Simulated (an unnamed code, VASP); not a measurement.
# AlN in two plane-wave programs

Wanted: the spread between two codes on one cell, functional and k mesh. The cell is taken from a series of runs on this material, whose earlier steps may have relaxed, scaled, displaced or heated it; both programs get it as it stands.

Calculated with the unnamed code; plane waves, with VASP 6.6.1 beside it; HSE06.

## (1) Starting point

The structure is cubic, space group Fm-3m (No. 225). Conventional cell: a = 4.035 Å, b = 4.035 Å, c = 4.035 Å, α = 90.00°, β = 90.00°, γ = 90.00°. Nearest to Al lie 6 N at 2.02 Å. N has 6 Al at 2.02 Å nearest. Farther neighbours and most contacts between anions are not listed.

## (2) the unnamed code: single point, HSE06

Unnamed-code runs on PAW files that the input asks for by source.

With cell and atoms fixed, the geometry can't cause a difference; cores, projectors, grids and the points listed under the comparison can.

Contents of input.yaml:

```yaml
crystal:
  lattice:
    - [0.0, 2.0174691664, 2.0174691664]
    - [2.0174691664, 0.0, 2.0174691664]
    - [2.0174691664, 2.0174691664, 0.0]
  atoms:
    - { symbol: Al, position: [0.0, 0.0, 0.0] }
    - { symbol: "N", position: [0.5, 0.5, 0.5] }
kpoints:
  mp_grid: { grid: [7, 7, 7] }
hamiltonian:
  xc: hse06
  pseudopotentials: { kind: paw, source: dft }
scf:
  occupations: { method: fixed }
  n_extra_bands: 4
  convergence: { dr2_threshold: 1.0e-09 }
output:
  eigenvalues: true
```

Started as:

```console
$ dft run input.yaml --threads 8 --pin off --max-ram 18432MiB --backend cpu --events-out ev --progress --plain --runs-dir out
```

Numbers of over 12 decimals in the logs are rounded to 6 here.

What it wrote:

```text
scf.n_extra_bands = 4 over 8 filled bands (N_el = 16.0): the run solves 12 bands
Engine: dft, aarch64-unknown-linux-gnu
Pseudopotentials: kind: paw
Pseudopotential: Al, paw, valence charge 11, recommended cutoff 900 eV (normal), Al.paw
Pseudopotential: N, paw, valence charge 5, recommended cutoff 870 eV (normal), N.paw
Functional definition: HSE06
  parameter a = 0.25
  parameter omega = 0.11/bohr
  exchange = pbe_x - a*pbe_x_sr(omega) + a*exact_x_sr(omega)
  correlation = pbe_c
davidson cushion auto → on  (no smearing: the cushion is to keep the highest requested band from converging to the state above it; pin scf.eigensolver.cushion to override)
Crystal: 2 atoms, lattice volume = 16.423 Å³
Basis set: ecut = 900 eV, 965 PW (Γ)
Bands: 12, of which v1, the nominal top of the filled ones, is band 8 counted from 1 (7 counted from 0)
Symmetry: 48 space group operations
Space group: Fm-3m (ITA 225), of the structure as read, at distance tolerance 2.5e-5 Å
k-points: 20 of 343
Non-local potential: Al, projectors of the file, l = 0: 2, l = 1: 2, l = 2: 1
Non-local potential: N, projectors of the file, l = 0: 2, l = 1: 2, l = 2: 1, l = 3: 1
PAW form: soft (Blöchl's): semilocal exchange-correlation on the pseudo side does not see the compensation charge
PAW frozen core: Al, regenerated for the run's functional, and the local potential with it (the file was generated under x = pbe(κ = 0.804, μ = 0.219515), c = pbe(β = 0.066725))
PAW frozen core: N, regenerated for the run's functional, and the local potential with it (the file was generated under x = pbe(κ = 0.804, μ = 0.219515), c = pbe(β = 0.066725))
PAW one-centre angular grid: Al, 110 points (default); XC on 64 Gauss nodes
PAW one-centre angular grid: N, 194 points (default); XC on 64 Gauss nodes
Initial density: superposition of atomic densities (chi_scale 0.1, normalization cell, long waves kept (reshape's long-wave potential 0.00 eV rms))
Initial wavefunctions: pseudopotential atomic-orbital guess
Functional: x = pbe(κ = 0.804, μ = 0.219515), c = pbe(β = 0.066725), warm-up for x = pbe(κ = 0.804, μ = 0.219515) + 0.25 (exact − pbe) at short range (hse, ω = 0.207870 Å⁻¹), c = pbe(β = 0.066725); HSE06 as pw.x's `hse` composes it (authors' and Libxc's form: `xc: wpbeh`)
SCF iter   1: F=—  HF=-2817.901100 eV  |F-HF|=—  |Δ(HF+E_count)|=         —  Δρ=1.13e-1  dr2=1.89e0  ethr=1.00e-1  ⟨swp⟩=4.3  Hψ=755  notcnv=0
preconditioner: auto → none  [insulator: Δε(μ)=6.135 eV  Ē_g=17.439 eV  n_scr=8 (ndim 8)  ℏωp=25.9 eV  f_vac=0.000]
iter 2 solved again at ethr=1.01e-3 eV; its pass at ethr=1.18e-2 eV (dr2=1.61e-1 eV) is discarded
SCF iter   2: F=—  HF=-2817.494669 eV  |F-HF|=—  |Δ(HF+E_count)|=   4.06e-1  Δρ=4.74e-2  dr2=1.62e-1  ethr=1.01e-3  ⟨swp⟩=2.1  Hψ=1214  notcnv=0  defer=1
SCF iter   3: F=—  HF=-2817.467828 eV  |F-HF|=—  |Δ(HF+E_count)|=   2.68e-2  Δρ=1.85e-2  dr2=2.08e-2  ethr=1.01e-3  ⟨swp⟩=3.0  Hψ=609  notcnv=0  defer=1
SCF iter   4: F=-2817.477968 eV  HF=-2817.477832 eV  |F-HF|=1.36e-4  |Δ(HF+E_count)|=   1.00e-2  Δρ=3.47e-3  dr2=6.87e-4  ethr=1.30e-4  ⟨swp⟩=2.0  Hψ=561  notcnv=0  defer=1
SCF 1 stopped early in 4 iterations: F = -2817.477968 eV  dr2 = 6.87e-4
  greatest PAW one-centre occupation: 0.988 electrons in one spin orbital (limit 2), on the Al atom at site 0 (counted from 0), in its partial waves of l = 0
Initial density: handed on by an earlier stage of this run
Initial wavefunctions: those handed on with the density
Functional: x = pbe(κ = 0.804, μ = 0.219515) + 0.25 (exact − pbe) at short range (hse, ω = 0.207870 Å⁻¹), c = pbe(β = 0.066725); HSE06 as pw.x's `hse` composes it (authors' and Libxc's form: `xc: wpbeh`)
Exchange kernel: α = 0.2500, screened, ω = 0.2079 Å⁻¹, Wigner–Seitz truncation, v(0) = 1043.9962 eV·Å³, q-mesh 7×7×7, nearest image of the exchange supercell L = 19.97 Å, pair-density grid 15×15×15, without the augmentation charges, whose exchange is taken in its separable form by FFT convolution over the k-point mesh (sized by the pseudopotential files, 24×24×24 at the most), smooth part of the exact exchange by density-matrix convolution
Frozen-core exchange: fock
SCF iter   1: F=—  HF=-2817.999458 eV  |F-HF|=—  |Δ(HF+E_count)|=         —  Δρ=1.17e-2  dr2=8.16e-3  ethr=4.30e-5  ⟨swp⟩=4.6  Hψ=939  notcnv=0
preconditioner: auto → none  [insulator: Δε(μ)=6.412 eV  Ē_g=19.202 eV  n_scr=8 (ndim 8)  ℏωp=25.9 eV  f_vac=0.000]
SCF iter   2: F=—  HF=-2817.996682 eV  |F-HF|=—  |Δ(HF+E_count)|=   2.78e-3  Δρ=2.24e-3  dr2=4.65e-4  ethr=4.30e-5  ⟨swp⟩=2.0  Hψ=560  notcnv=0
SCF iter   3: F=—  HF=-2817.999686 eV  |F-HF|=—  |Δ(HF+E_count)|=   3.00e-3  Δρ=7.92e-4  dr2=5.29e-5  ethr=1.24e-6  ⟨swp⟩=3.0  Hψ=723  notcnv=0
SCF iter   4: F=-2817.999667 eV  HF=-2817.999668 eV  |F-HF|=4.74e-7  |Δ(HF+E_count)|=   1.82e-5  Δρ=1.45e-4  dr2=2.70e-6  ethr=2.98e-7  ⟨swp⟩=2.9  Hψ=588  notcnv=0
SCF 2 stopped early in 4 iterations: F = -2817.999667 eV  dr2 = 2.70e-6
  greatest PAW one-centre occupation: 0.989 electrons in one spin orbital (limit 2), on the Al atom at site 0 (counted from 0), in its partial waves of l = 0
hybrid outer 1: dexx = +3.148e-3 eV, tail = 1.22e-5 eV
Exchange kernel: α = 0.2500, screened, ω = 0.2079 Å⁻¹, Wigner–Seitz truncation, v(0) = 1043.9962 eV·Å³, q-mesh 7×7×7, nearest image of the exchange supercell L = 19.97 Å, pair-density grid 15×15×15, without the augmentation charges, whose exchange is taken in its separable form by FFT convolution over the k-point mesh (sized by the pseudopotential files, 24×24×24 at the most), smooth part of the exact exchange by density-matrix convolution
Frozen-core exchange: fock
SCF iter   1: F=—  HF=-2817.999685 eV  |F-HF|=—  |Δ(HF+E_count)|=         —  Δρ=5.50e-5  dr2=4.33e-7  ethr=3.80e-7  ⟨swp⟩=2.6  Hψ=575  notcnv=0
preconditioner: auto → none  [insulator: Δε(μ)=6.441 eV  Ē_g=19.209 eV  n_scr=8 (ndim 8)  ℏωp=25.9 eV  f_vac=0.000]
iter 2 solved again at ethr=7.35e-11 eV; its pass at ethr=2.16e-9 eV (dr2=1.18e-8 eV) is discarded
SCF iter   2: F=—  HF=-2817.999685 eV  |F-HF|=—  |Δ(HF+E_count)|=   8.65e-8  Δρ=1.79e-5  dr2=2.69e-8  ethr=7.35e-11  ⟨swp⟩=2.1  Hψ=1366  notcnv=0
SCF iter   3: F=—  HF=-2817.999685 eV  |F-HF|=—  |Δ(HF+E_count)|=   1.20e-7  Δρ=6.88e-6  dr2=6.66e-9  ethr=7.35e-11  ⟨swp⟩=3.3  Hψ=809  notcnv=0
SCF iter   4: F=-2817.999685 eV  HF=-2817.999685 eV  |F-HF|=1.21e-10  |Δ(HF+E_count)|=   1.35e-9  Δρ=1.96e-6  dr2=2.93e-10  ethr=3.78e-11  ⟨swp⟩=2.9  Hψ=588  notcnv=0
SCF 3 converged in 4 iterations: F = -2817.999685 eV  dr2 = 2.93e-10
hybrid outer 2: dexx = +1.445e-7 eV, tail = 1.12e-9 eV, Δε = 5.75e-3 eV (about 9.15e-5 eV left of the loop's levels)
hybrid SCF converged: 2 outer / 8 inner (+4 warm-up), last move |dexx| = 1.44e-7 eV, tail = 1.12e-9 eV
Stability not checked: this state was not tested for a lower state beside it, because the functional holds exact exchange (a hybrid, or Hartree-Fock), whose exchange loop this test does not read (fock_operator; see scf.lower_state_search)
Free energy (F): -2817.999685 eV
Frozen-core exchange: fock
Harris-Foulkes:  -2817.999685 eV  (|F-HF|=1.21e-10)
Internal energy: -2817.999685 eV  (E = F + TS)
E sigma→0 (E₀):  -2817.999685 eV
Fermi energy:    12.525473 eV
--- Per-component energies (eV) ---
  E_band       = -472.213719
  E_kinetic    = 426.201933
  E_local      = -2272.576136  (includes V_loc(G=0)·N_el)
  E_nonlocal   = 372.933038
  E_hartree    = 647.349744
  E_xc         = -115.309942
  E_vxc        = -146.565258  (∫ρ·V_xc dr)
  E_exx        = -74.731682  (= α·E_x^exact, valence–valence)
  E_paw        = -393.476127  (= ΣΔE_a)
  E_vpaw       = 2.556333  (= ΣTr[D̂ρ^β])
  E_aug_tail   = 0.000077  (compensation charges beyond the density's cutoff)
  E_ewald      = -1408.332689
  E_core_change = -0.057901  (= ΣΔE_core)
  E_smearing   = -0.000000  (= −TS)
  E_closure    = 0.000000  (closes the sum)
  Σ components = -2817.999685   (vs F -2817.999685, Δ=-4.55e-13)
--- Band table (eV; the first three rows and the last of 20) ---
  k-point 0: bands = [... 4 lower, -6.7348, 12.5255, 12.5255, 12.5255, 19.8463, 26.2701, 26.2701, 26.2701]
  k-point 1: bands = [... 4 lower, -6.2862, 10.5225, 12.2660, 12.2660, 20.8808, 24.9928, 26.8202, 26.8202]
  k-point 2: bands = [... 4 lower, -5.0414, 6.9137, 11.7497, 11.7497, 20.7934, 26.0372, 26.2703, 26.2703]
  k-point 19: bands = [... 4 lower, -2.1457, 5.9984, 6.3039, 9.1483, 21.6361, 24.3117, 26.0175, 27.3888]
```

Wall time 3.4 s (8 threads of Arm Neoverse V2, shared host); peak memory 2.1 GiB.

## (3) VASP: single point, HSE06

The same cell, functional and mesh now go to VASP, with its own data sets.

Lines of VASP's logs that name or quote its potential files are left out.

The run reads the wave functions of an earlier VASP run, which isn't shown here.

Contents of INCAR:

```
SYSTEM = AlN
PREC = Accurate
ENCUT = 520
EDIFF = 1E-06
NELM = 100
ISMEAR = 0
SIGMA = 0.01
LREAL = .FALSE.
ALGO = Normal
LHFCALC = .TRUE.
AEXX = 0.25
GGA = PE
HFSCREEN = 0.208
LASPH = .TRUE.
NBANDS = 10
PRECFOCK = Fast
LORBIT = 11
LWAVE = .FALSE.
LCHARG = .FALSE.
KPAR = 8
ISIF = 2
```

Contents of POSCAR:

```
AlN
1.0
    0.0000000000      2.0174691664      2.0174691664
    2.0174691664      0.0000000000      2.0174691664
    2.0174691664      2.0174691664      0.0000000000
Al N
1 1
Direct
    0.0000000000      0.0000000000      0.0000000000
    0.5000000000      0.5000000000      0.5000000000
```

Contents of KPOINTS:

```
Automatic mesh
0
Gamma
7 7 7
0 0 0
```

PAW data sets: Al and N (PBE family, release 64).

Started as:

```console
$ mpirun -np 8 vasp_std
```

What it wrote:

```text
[banner, memory and clock lines left out]
running    8 mpi-ranks, on    1 nodes
 distrk:  each k-point on    1 cores,    8 groups
 distr:  one band on    1 cores,    1 groups

 POSCAR found type information on POSCAR AlN
 POSCAR found :  2 types and       2 ions
|                                                                             |
|           W    W    AA    RRRRR   N    N  II  N    N   GGGG   !!!           |
|           W    W   A  A   R    R  NN   N  II  NN   N  G    G  !!!           |
|           W    W  A    A  R    R  N N  N  II  N N  N  G       !!!           |
|           W WW W  AAAAAA  RRRRR   N  N N  II  N  N N  G  GGG   !            |
|           WW  WW  A    A  R   R   N   NN  II  N   NN  G    G                |
|           W    W  A    A  R    R  N    N  II  N    N   GGGG   !!!           |
|                                                                             |
|     For optimal performance we recommend to set                             |
|       NCORE = 2 up to number-of-cores-per-socket                            |
|     NCORE specifies how many cores store one orbital (NPAR=cpu/NCORE).      |
|     This setting can greatly improve the performance of VASP for DFT.       |
|     The default, NCORE=1 might be grossly inefficient on modern             |
|     multi-core architectures or massively parallel machines. Do your        |
|     Unfortunately you need to use the default for GW and RPA                |
|     calculations (for HF NCORE is supported but not extensively tested      |
|     yet).                                                                   |
|                                                                             |

 LDA part: xc-table for (Slater+PW92), standard interpolation
 found WAVECAR, reading the header
 POSCAR, INCAR and KPOINTS ok, starting setup
 FFT: planning ... GRIDC
 FFT: planning ... GRID_SOFT
 FFT: planning ... GRID
 reading WAVECAR
 the WAVECAR file was read successfully
 initial charge from wavefunction
 entering main loop
       N       E                     dE             d eps       ncg     rms          rms(c)
DAV:   1    -0.171315095706E+02   -0.17132E+02   -0.53118E-01   484   0.471E+00    0.788E+00
DAV:   2    -0.171336727737E+02   -0.21632E-02   -0.40127E-03   448   0.513E-01    0.506E+00
DAV:   3    -0.171331273533E+02    0.54542E-03   -0.12235E-04   454   0.102E-01    0.305E+00
DAV:   4    -0.171329264931E+02    0.20086E-03   -0.45275E-05   492   0.512E-02    0.178E+00
DAV:   5    -0.171328572358E+02    0.69257E-04   -0.15983E-05   460   0.311E-02    0.103E+00
DAV:   6    -0.171328335743E+02    0.23662E-04   -0.53450E-06   498   0.184E-02    0.597E-01
DAV:   7    -0.171328251260E+02    0.84482E-05   -0.19276E-06   424   0.114E-02    0.345E-01
DAV:   8    -0.171328225461E+02    0.25799E-05   -0.60187E-07   224   0.668E-03    0.204E-01
DAV:   9    -0.171328216334E+02    0.91265E-06   -0.26907E-07   234   0.447E-03
   1 F= -.17132822E+02 E0= -.17132822E+02  d E =-.150353E-14
```

OUTCAR, selected parts (step 3):

```text
ion  position               nearest neighbor table
   1  0.000  0.000  0.000-   2 2.02   2 2.02   2 2.02   2 2.02   2 2.02   2 2.02
   2  0.500  0.500  0.500-   1 2.02   1 2.02   1 2.02   1 2.02   1 2.02   1 2.02

  LATTYP: Found a face centered cubic cell.
 ALAT       =     4.0349383328

 Subroutine GETGRP returns: Found 48 space group operations
 (whereof 48 operations were pure point group operations)

The static configuration has the point symmetry O_h .

 Found     20 irreducible k-points:

   k-points           NKPTS =     20   k-points in BZ     NKDIM =    343   number of bands    NBANDS=     10

   dimension x,y,z NGX =    24 NGY =   24 NGZ =   24
   dimension x,y,z NGXF=    48 NGYF=   48 NGZF=   48

   ENCUT  =  520.0 eV  38.22 Ry    6.18 a.u.   5.30  5.30  5.30*2*pi/ulx,y,z

   NELECT =       8.0000    total number of electrons

 k-points in reciprocal lattice and weights: Automatic mesh
   0.00000000  0.00000000  0.00000000       0.003
   0.14285714  0.00000000  0.00000000       0.023
   0.28571429  0.00000000  0.00000000       0.023
   0.42857143  0.00000000  0.00000000       0.023
   0.14285714  0.14285714  0.00000000       0.017
   0.28571429  0.14285714  0.00000000       0.070
   0.42857143  0.14285714  0.00000000       0.070
  -0.42857143  0.14285714  0.00000000       0.070
  -0.28571429  0.14285714  0.00000000       0.070
[...]
-0.42857143  0.42857143  0.14285714       0.070
  -0.28571429  0.42857143  0.14285714       0.070

  exchange ACFDT corr.  =         0.00000000  see jH, gK, PRB 81, 115126

 average (electrostatic) potential at core
       1 -65.1990       2 -51.8326

 E-fermi :   9.2331

 k-point     1 :       0.0000    0.0000    0.0000
  band No.  band energies     occupation
      1     -10.0958      2.00000
      2       9.1839      2.00000
      3       9.1839      2.00000
      4       9.1839      2.00000
      5      16.4788      0.00000
      6      23.0108      0.00000
      7      23.0108      0.00000
      8      23.0108      0.00000
      9      28.2126      0.00000
    ...

 k-point     2 :       0.1429    0.0000    0.0000
  band No.  band energies     occupation
      1      -9.6471      2.00000
      2       7.1757      2.00000
      3       8.9281      2.00000
      4       8.9281      2.00000
      5      17.5213      0.00000
      6      21.6990      0.00000
      7      23.5441      0.00000
      8      23.5441      0.00000
      9      26.7935      0.00000
    ...

 k-point     3 :       0.2857    0.0000    0.0000
  band No.  band energies     occupation
      1      -8.4005      2.00000
      2       3.5595      2.00000
      3       8.4189      2.00000
      4       8.4189      2.00000
      5      17.4483      0.00000
      6      22.7093      0.00000
      7      22.9123      0.00000
      8      22.9123      0.00000
      9      27.9850      0.00000
    ...

  Total       -0.0904657     -0.0904657     -0.0904657      0.0000000     -0.0000000      0.0000000
  in kB       -8.8255898     -8.8255898     -8.8255898      0.0000000     -0.0000000      0.0000000
  external PRESSURE =      -8.8255898 kB  Pullay stress =       0.0000000 kB

  energy-cutoff  :      520.00
  volume of cell :       16.42
      direct lattice vectors                 reciprocal lattice vectors
     0.000000000  2.017469166  2.017469166    -0.247835262  0.247835262  0.247835262
     2.017469166  0.000000000  2.017469166     0.247835262 -0.247835262  0.247835262
     2.017469166  2.017469166  0.000000000     0.247835262  0.247835262 -0.247835262

 POSITION                                       TOTAL-FORCE (eV/Angst)
 -----------------------------------------------------------------------------------
      0.00000      0.00000      0.00000        -0.000000     -0.000000     -0.000000
      2.01747      2.01747      2.01747         0.000000      0.000000      0.000000
 -----------------------------------------------------------------------------------
    total drift:                                0.000000     -0.000000      0.000000

  FREE ENERGIE OF THE ION-ELECTRON SYSTEM (eV)
  ---------------------------------------------------
  free  energy   TOTEN  =       -17.1328216334 eV

  energy  without entropy=      -17.1328216334  energy(sigma->0) =      -17.13282163

 total charge
# of ion       s       p       d       tot
------------------------------------------
    1        0.358   0.418   0.000   0.776
    2        1.220   2.673   0.000   3.893
--------------------------------------------------
tot          1.578   3.091   0.000   4.669

[... 3 further parts left out ...]
```

The run ends at a pressure of -0.88 GPa.

## (4) Side by side

Known differences besides the potentials themselves: exact exchange at q = 0 is treated differently, which shows on coarse meshes; VASP keeps PBE cores, the unnamed code makes them for the functional; fixed occupations in the unnamed code, narrow Gaussian smearing in VASP; the data sets hold 16 valence electrons in the unnamed code (on PAW files that the input asks for by source) and 8 in VASP; the cutoff is 900 eV in the unnamed code and 520 eV in VASP; VASP takes a coarser grid for exact exchange (PRECFOCK = Fast). Total energies have different zeros and are not compared.

Compared:

```csv
quantity,unnamed code,VASP,difference
gap on the k mesh (eV),6.440,6.374,+0.066
```

A gap on the mesh is an upper bound, since the band edges may lie between its points.

## (5) Outcome

- difference in gap on the k mesh (single point, HSE06): 0.066 eV

What this shows: The difference in gap on the k mesh is 0.066 eV (single point, HSE06), within the 0.08 eV picked in this series as the mark of a large difference. The data sets hold unlike numbers of valence electrons (16 in the unnamed code and 8 in VASP), so part of the differences may come from the potentials. Such differences can come from data sets, numerical settings and the points named under the comparisons, not from the functional's error against experiment.

[Lines on the potential files, build, host, timing and source positions are cut from VASP's logs without a mark.]

[Logs are printed without paths, hosts, clocks, repeated set-up lines and the standing remarks that a program may print on its own settings, such as how far it seeks lower states.]

[Hosts, paths, dates, database ids (printed as entryN), source tags and the programs' standing remarks are cut or masked in the printed files.]

[VASP runs that did not converge can be left out without a line of their own.]
